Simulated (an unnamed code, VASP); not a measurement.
# SiO2 in two plane-wave programs, part 2 of 2

Wanted: the spread between two codes on one cell, functional and k mesh. The cell is taken from a series of runs on this material, whose earlier steps may have relaxed, scaled, displaced or heated it; both programs get it as it stands.

VASP 6.6.1 and the unnamed code.

So far: Starting point; VASP: dielectric response, LDA.

### 3. The unnamed code: dielectric response, LDA

Level of this step: the unnamed code beside VASP: Kohn-Sham DFT, plane waves, LDA (unnamed code).

The unnamed code runs on its PAW soft_1 files.

The same cell, functional (in two slightly different forms) and mesh now go to the unnamed code, which takes its cutoff from its data sets.

The input, input.yaml:

```yaml
crystal:
  lattice:
    - [-5.1085, 3.97895, 2.47825]
    - [5.1085, -3.97895, 2.47825]
    - [5.1085, 3.97895, -2.47825]
  atoms:
    - { symbol: Si, position: [0.8566, 0.60183, 0.45843] }
    - { symbol: Si, position: [0.1434, 0.39817, 0.54157] }
    - { symbol: Si, position: [0.8566, 0.89817, 0.75477] }
    - { symbol: Si, position: [0.1434, 0.10183, 0.24523] }
    - { symbol: O, position: [0.87536, 0.7641, 0.26992] }
    - { symbol: O, position: [0.49418, 0.60544, 0.73008] }
    - { symbol: O, position: [0.87536, 0.10544, 0.61126] }
    - { symbol: O, position: [0.49418, 0.2641, 0.38874] }
    - { symbol: O, position: [0.9661, 0.79157, 0.67453] }
    - { symbol: O, position: [0.11704, 0.29157, 0.32547] }
    - { symbol: O, position: [0.09431, 0.59431, 0.5] }
    - { symbol: O, position: [0.09431, 0.09431, 0.0] }
kpoints:
  mp_grid: { grid: [6, 6, 6] }
hamiltonian:
  xc: lda
  pseudopotentials: { kind: paw, paw: { folder: soft_1 }, xc_functional: pbe }
scf:
  occupations: { method: fixed }
dielectric: {}
```

The run is started by

```console
> dft run input.yaml --threads 3 --pin off --max-ram 92160MiB --backend cuda --events-out ev --progress --plain --runs-dir out --devices 1 --max-vram 13GiB
```

Numbers of over 12 decimals in the logs are rounded to 6 here.

What it wrote:

```text
GPUs: using 1 of 1 available (devices: 1).
Engine: dft, x86_64-unknown-linux-gnu
Pseudopotentials: kind: paw
Pseudopotential: Si, paw, valence charge 4, recommended cutoff 420 eV (normal), soft_1/Si.paw
Pseudopotential: O, paw, valence charge 6, recommended cutoff 420 eV (normal), soft_1/O.paw
Functional definition: SPW92
  exchange = slater_x
  correlation = pw_c
device memory: the entry about to start is reckoned to put 4.5 GiB on a device that reports 43.0 GiB free (of which the cap on the GPU budget leaves the run 13.0 GiB)
GPU FFT provider: cuFFT
GPU libraries: cuBLAS 13.8.2, cuFFT 12.4.0, cuSOLVER 12.3.4
Crystal: 12 atoms, lattice volume = 201.496 Å³
Basis set: ecut = 420 eV, 3965 PW (Γ), exchange–correlation on 96×96×96 points (8 copies of the dense FFT grid, shifted against one another)
Bands: 44, of which v1, the nominal top of the filled ones, is band 32 counted from 1 (31 counted from 0)
Symmetry: 4 space group operations
k-points: 112 of 216 (irreducible under 1 space group operation, time reversal used)
Non-local potential: Si, projectors of the file, l = 0: 2, l = 1: 2, l = 2: 1
Non-local potential: O, projectors of the file, l = 0: 2, l = 1: 2, l = 2: 1
PAW form: soft (Blöchl's): semilocal exchange-correlation on the pseudo side does not see the compensation charge
PAW frozen core: Si, regenerated for the run's functional, and the local potential with it (the file was generated under x = pbe(κ = 0.804, μ = 0.219515), c = pbe(β = 0.066725))
PAW frozen core: O, regenerated for the run's functional, and the local potential with it (the file was generated under x = pbe(κ = 0.804, μ = 0.219515), c = pbe(β = 0.066725))
PAW one-centre angular grid: Si, 110 points (default); XC on 64 Gauss nodes
PAW one-centre angular grid: O, 110 points (default); XC on 64 Gauss nodes
Initial density: superposition of atomic densities (chi_scale 0.1, normalization cell, long waves kept (reshape's long-wave potential 0.04 eV rms))
Initial wavefunctions: pseudopotential atomic-orbital guess
GPU buffer pool allocated for 110592 grid points (all kernels)
GPU transforms: local potential and band sums: pruned to the plane-wave sphere, on 48×48×48
Functional: x = slater, c = lda
SCF iter   1: F=—  HF=-6896.831992 eV  |F-HF|=—  |Δ(HF+E_count)|=         —  Δρ=1.08e-1  dr2=2.11e1  ethr=3.10e-3  ⟨swp⟩=5.0  Hψ=20103  notcnv=0  defer=921
preconditioner: auto → Resta (q_TF=auto, 2.254 Å⁻¹)  ε∞=2.4  [insulator: Δε(μ)=7.282 eV  Ē_g=17.665 eV  n_scr=44 (ndim 8)  ℏωp=20.9 eV  f_vac=0.247  ε∞_Penn≈2.4]
SCF iter   2: F=—  HF=-6890.914337 eV  |F-HF|=—  |Δ(HF+E_count)|=    5.92e0  Δρ=3.93e-2  dr2=1.25e0  ethr=3.10e-3  ⟨swp⟩=3.8  Hψ=13452  notcnv=0  defer=985
SCF iter   3: F=—  HF=-6890.623454 eV  |F-HF|=—  |Δ(HF+E_count)|=   2.91e-1  Δρ=1.73e-2  dr2=3.69e-1  ethr=1.95e-3  ⟨swp⟩=3.0  Hψ=7374  notcnv=0  defer=1092
SCF iter   4: F=—  HF=-6890.538887 eV  |F-HF|=—  |Δ(HF+E_count)|=   8.46e-2  Δρ=1.32e-3  dr2=5.81e-3  ethr=5.77e-4  ⟨swp⟩=3.3  Hψ=8132  notcnv=0  defer=1114
SCF iter   5: F=—  HF=-6890.542672 eV  |F-HF|=—  |Δ(HF+E_count)|=   3.78e-3  Δρ=9.42e-4  dr2=1.60e-3  ethr=9.08e-6  ⟨swp⟩=3.6  Hψ=9197  notcnv=0  defer=1116
SCF iter   6: F=—  HF=-6890.542903 eV  |F-HF|=—  |Δ(HF+E_count)|=   2.31e-4  Δρ=3.61e-4  dr2=2.75e-4  ethr=2.49e-6  ⟨swp⟩=2.3  Hψ=7828  notcnv=0  defer=1120
SCF iter   7: F=—  HF=-6890.543131 eV  |F-HF|=—  |Δ(HF+E_count)|=   2.28e-4  Δρ=5.98e-5  dr2=1.63e-5  ethr=4.29e-7  ⟨swp⟩=2.1  Hψ=7198  notcnv=0  defer=1120
SCF iter   8: F=—  HF=-6890.543123 eV  |F-HF|=—  |Δ(HF+E_count)|=   8.32e-6  Δρ=1.57e-5  dr2=7.64e-7  ethr=2.55e-8  ⟨swp⟩=2.1  Hψ=6772  notcnv=0  defer=1073
SCF iter   9: F=—  HF=-6890.543407 eV  |F-HF|=—  |Δ(HF+E_count)|=   2.84e-4  Δρ=1.71e-5  dr2=4.40e-7  ethr=1.19e-9  ⟨swp⟩=2.0  Hψ=7852  notcnv=0  defer=754
SCF iter  10: F=—  HF=-6890.543407 eV  |F-HF|=—  |Δ(HF+E_count)|=   1.02e-8  Δρ=2.62e-6  dr2=1.24e-8  ethr=6.87e-10  ⟨swp⟩=2.0  Hψ=7306  notcnv=0  defer=772
SCF iter  11: F=—  HF=-6890.543407 eV  |F-HF|=—  |Δ(HF+E_count)|=   2.54e-8  Δρ=4.49e-7  dr2=4.78e-10  ethr=1.94e-11  ⟨swp⟩=2.0  Hψ=7037  notcnv=0  defer=776
SCF iter  12: F=-6890.543407 eV  HF=-6890.543407 eV  |F-HF|=6.00e-11  |Δ(HF+E_count)|=   1.45e-9  Δρ=1.83e-7  dr2=5.17e-11  ethr=1.00e-12  ⟨swp⟩=15.0  Hψ=26201  notcnv=0
SCF 1 converged in 12 iterations: F = -6890.543407 eV  dr2 = 5.17e-11
  greatest PAW one-centre occupation: 0.856 electrons in one spin orbital (limit 2), on the O atom at site 7 (counted from 0), in its partial waves of l = 0
the response reads at least the filled bands of the reference SCF and the lowest empty band at each k-point, and that SCF's band table does not vouch for those bands. The notice of the band table in this run's record says why
device memory: the entry about to start is reckoned to put 0.9 GiB on a device that reports 34.5 GiB free (of which the cap on the GPU budget leaves the run 12.7 GiB)
NSCF: frozen V_eff on 1 k-points
device memory: the entry about to start is reckoned to put 0.9 GiB on a device that reports 34.5 GiB free (of which the cap on the GPU budget leaves the run 12.7 GiB)
NSCF: frozen V_eff on 1 k-points
device memory: the entry about to start is reckoned to put 0.9 GiB on a device that reports 34.5 GiB free (of which the cap on the GPU budget leaves the run 12.7 GiB)
NSCF: frozen V_eff on 1 k-points
device memory: the entry about to start is reckoned to put 0.9 GiB on a device that reports 34.5 GiB free (of which the cap on the GPU budget leaves the run 12.7 GiB)
NSCF: frozen V_eff on 1 k-points
device memory: the entry about to start is reckoned to put 0.9 GiB on a device that reports 34.5 GiB free (of which the cap on the GPU budget leaves the run 12.7 GiB)
NSCF: frozen V_eff on 1 k-points
device memory: the entry about to start is reckoned to put 0.1 GiB (of the 0.5 GiB reckoned in all, the device holds 0.4 GiB already) on a device that reports 34.5 GiB free (of which the cap on the GPU budget leaves the run 12.7 GiB)
device memory: the entry about to start is reckoned to put 3.7 GiB (of the 4.1 GiB reckoned in all, the device holds 0.4 GiB already) on a device that reports 34.5 GiB free (of which the cap on the GPU budget leaves the run 12.7 GiB)
DFPT response loops at Γ: preconditioner auto → none (the input reference at scf.mixing.eps_inf says where Resta's filter doesn't serve); β = 0.50; Broyden in place of MSR1
SCF converged after 12 iterations
Free energy (F): -6890.543407 eV
Harris-Foulkes:  -6890.543407 eV  (|F-HF|=6.00e-11)
Internal energy: -6890.543407 eV  (E = F + TS)
E sigma→0 (E₀):  -6890.543407 eV
Fermi energy:    -0.399591 eV
--- Per-component energies (eV) ---
  E_band       = -459.171562
  E_kinetic    = 1543.938790
  E_local      = -5680.253094  (includes V_loc(G=0)·N_el)
  E_nonlocal   = 527.872506
  E_hartree    = 2222.404583
  E_xc         = -789.609199
  E_vxc        = -919.859257  (∫ρ·V_xc dr)
  E_paw        = -3163.715617  (= ΣΔE_a)
  E_vpaw       = -375.686853  (= ΣTr[D̂ρ^β])
  E_aug_tail   = 0.006818  (compensation charges beyond the density's cutoff)
  E_ewald      = -1552.300889
  E_core_change = 1.112695  (= ΣΔE_core)
  E_smearing   = -0.000000  (= −TS)
  E_closure    = -0.000000  (closes the sum)
  Σ components = -6890.543407   (vs F -6890.543407, Δ=0.00e0)
--- Band table (eV; the first three rows and the last of 112) ---
  k-point 0: bands = [... 28 lower, -1.2636, -1.1095, -0.8447, -0.6832, 5.2285, 8.6746, 8.6934, 8.7502, ... 8 higher]
  k-point 1: bands = [... 28 lower, -1.2838, -1.0652, -0.8357, -0.6517, 5.3990, 8.1899, 8.7116, 8.7173, ... 8 higher]
  k-point 2: bands = [... 28 lower, -1.2336, -1.0426, -0.7749, -0.6030, 5.8522, 7.4441, 8.6156, 8.7068, ... 8 higher]
  k-point 111: bands = [... 28 lower, -1.3955, -0.9810, -0.5105, -0.4875, 7.0862, 7.1689, 7.8617, 8.0395, ... 8 higher]
--- Dielectric response (ions clamped): 3 representative field directions + reference, on 112 of 216 k-points (Σ response iterations 29) ---
  k mesh reduced under 1 symmetry operation, with k and −k counted as one. Each operation leaves every solved perturbation unchanged. A smaller set is not considered because the run solves the response to a homogeneous field
  ε∞ (high-frequency dielectric tensor):
        2.091690     0.000000     0.000000
        0.000000     2.029153     0.000000
        0.000000     0.000000     2.128853
  Born effective charges Z* (e; rows j = field, columns β = displacement):
    site 0:
         3.30603   -0.42020   -0.11195
        -0.58684    3.00785    0.33520
         0.02002   -0.34398    3.30221
    site 1:
         3.30603   -0.42020    0.11195
        -0.58684    3.00785   -0.33520
        -0.02002    0.34398    3.30221
    site 2:
         3.30603    0.42020    0.11195
         0.58684    3.00785    0.33520
        -0.02002   -0.34398    3.30221
    site 3:
         3.30603    0.42020   -0.11195
         0.58684    3.00785   -0.33520
         0.02002    0.34398    3.30221
    site 4:
        -1.04552   -0.08295    0.00230
        -0.07977   -1.46465    0.71399
        -0.00737    0.76237   -2.24762
    site 5:
        -1.04552   -0.08295   -0.00230
        -0.07977   -1.46465   -0.71399
         0.00737   -0.76237   -2.24762
    site 6:
        -1.04552    0.08295   -0.00230
         0.07977   -1.46465    0.71399
         0.00737    0.76237   -2.24762
    site 7:
[...]
site 8:
[...]
site 9:
[...]
0.00000   -1.01596    0.05466
         0.00000   -0.05500   -1.06666
    site 10:
        -1.84935    1.18084    0.00000
         1.17607   -2.07044    0.00000
         0.00000   -0.00000   -1.04253
    site 11:
        -1.84935   -1.18084    0.00000
        -1.17607   -2.07044    0.00000
         0.00000   -0.00000   -1.04253
  Z* charge neutrality: 1.007e-5 e pre-enforcement
  k-mesh period / interband length: 29.7 Å / 1.02 Å = 29.22 at k = (0.0000, 0.0000, 0.0000), direct gap 5.912 eV — 14 or more, which is no proof of convergence
```

It took 63 s on 1 × NVIDIA H100 80GB HBM3 (shared by up to 6 runs) with 3 threads of AMD EPYC 7R13 (Zen 3), shared host; peak memory 3.5 GiB.

In the SCF lines HF is the Harris–Foulkes energy and dr2 the Hartree energy of the density residual, in eV; the loop may stop once dr2 is under the threshold and the program's other checks hold. Hψ counts applications of the Hamiltonian.

### 4. Side by side

Known differences besides the potentials themselves: the two LDA forms differ slightly; fixed occupations in the unnamed code, narrow Gaussian smearing in VASP; the cutoff is 420 eV in the unnamed code and 520 eV in VASP; VASP's log shows a relativistic correction to its local exchange, the unnamed code's none. Total energies have different zeros and are not compared.

Both answers:

| quantity | unnamed code | VASP | difference |
| --- | --- | --- | --- |
| ε∞ xx | 2.09 | 2.08 | +0.38 % |
| ε∞ yy | 2.03 | 2.02 | +0.33 % |
| ε∞ zz | 2.13 | 2.12 | +0.33 % |
| Born charge of Si1 (mean of the diagonal) (e) | 3.21 | 3.18 | +0.03 |
| Born charge of O5 (mean of the diagonal) (e) | -1.59 | -1.57 | -0.01 |

### 5. Summary of results

| Property | Result |
| --- | --- |
| difference in ε∞ xx (dielectric response, LDA) | 0.38 % |

What this shows: The difference in ε∞ xx is 0.38 % (dielectric response, LDA), within the 5 % picked in this series as the mark of a large difference. Such differences can come from data sets, numerical settings and the points named under the comparisons, not from the functional's error against experiment.

[Lines on the potential files, build, host, timing and source positions are cut from VASP's logs without a mark.]

[Logs are printed without paths, hosts, clocks, repeated set-up lines and the standing remarks that a program may print on its own settings, such as how far it seeks lower states.]

[Hosts, paths, dates, database ids (printed as entryN), source tags and the programs' standing remarks are cut or masked in the printed files.]

[VASP runs that did not converge can be left out without a line of their own.]
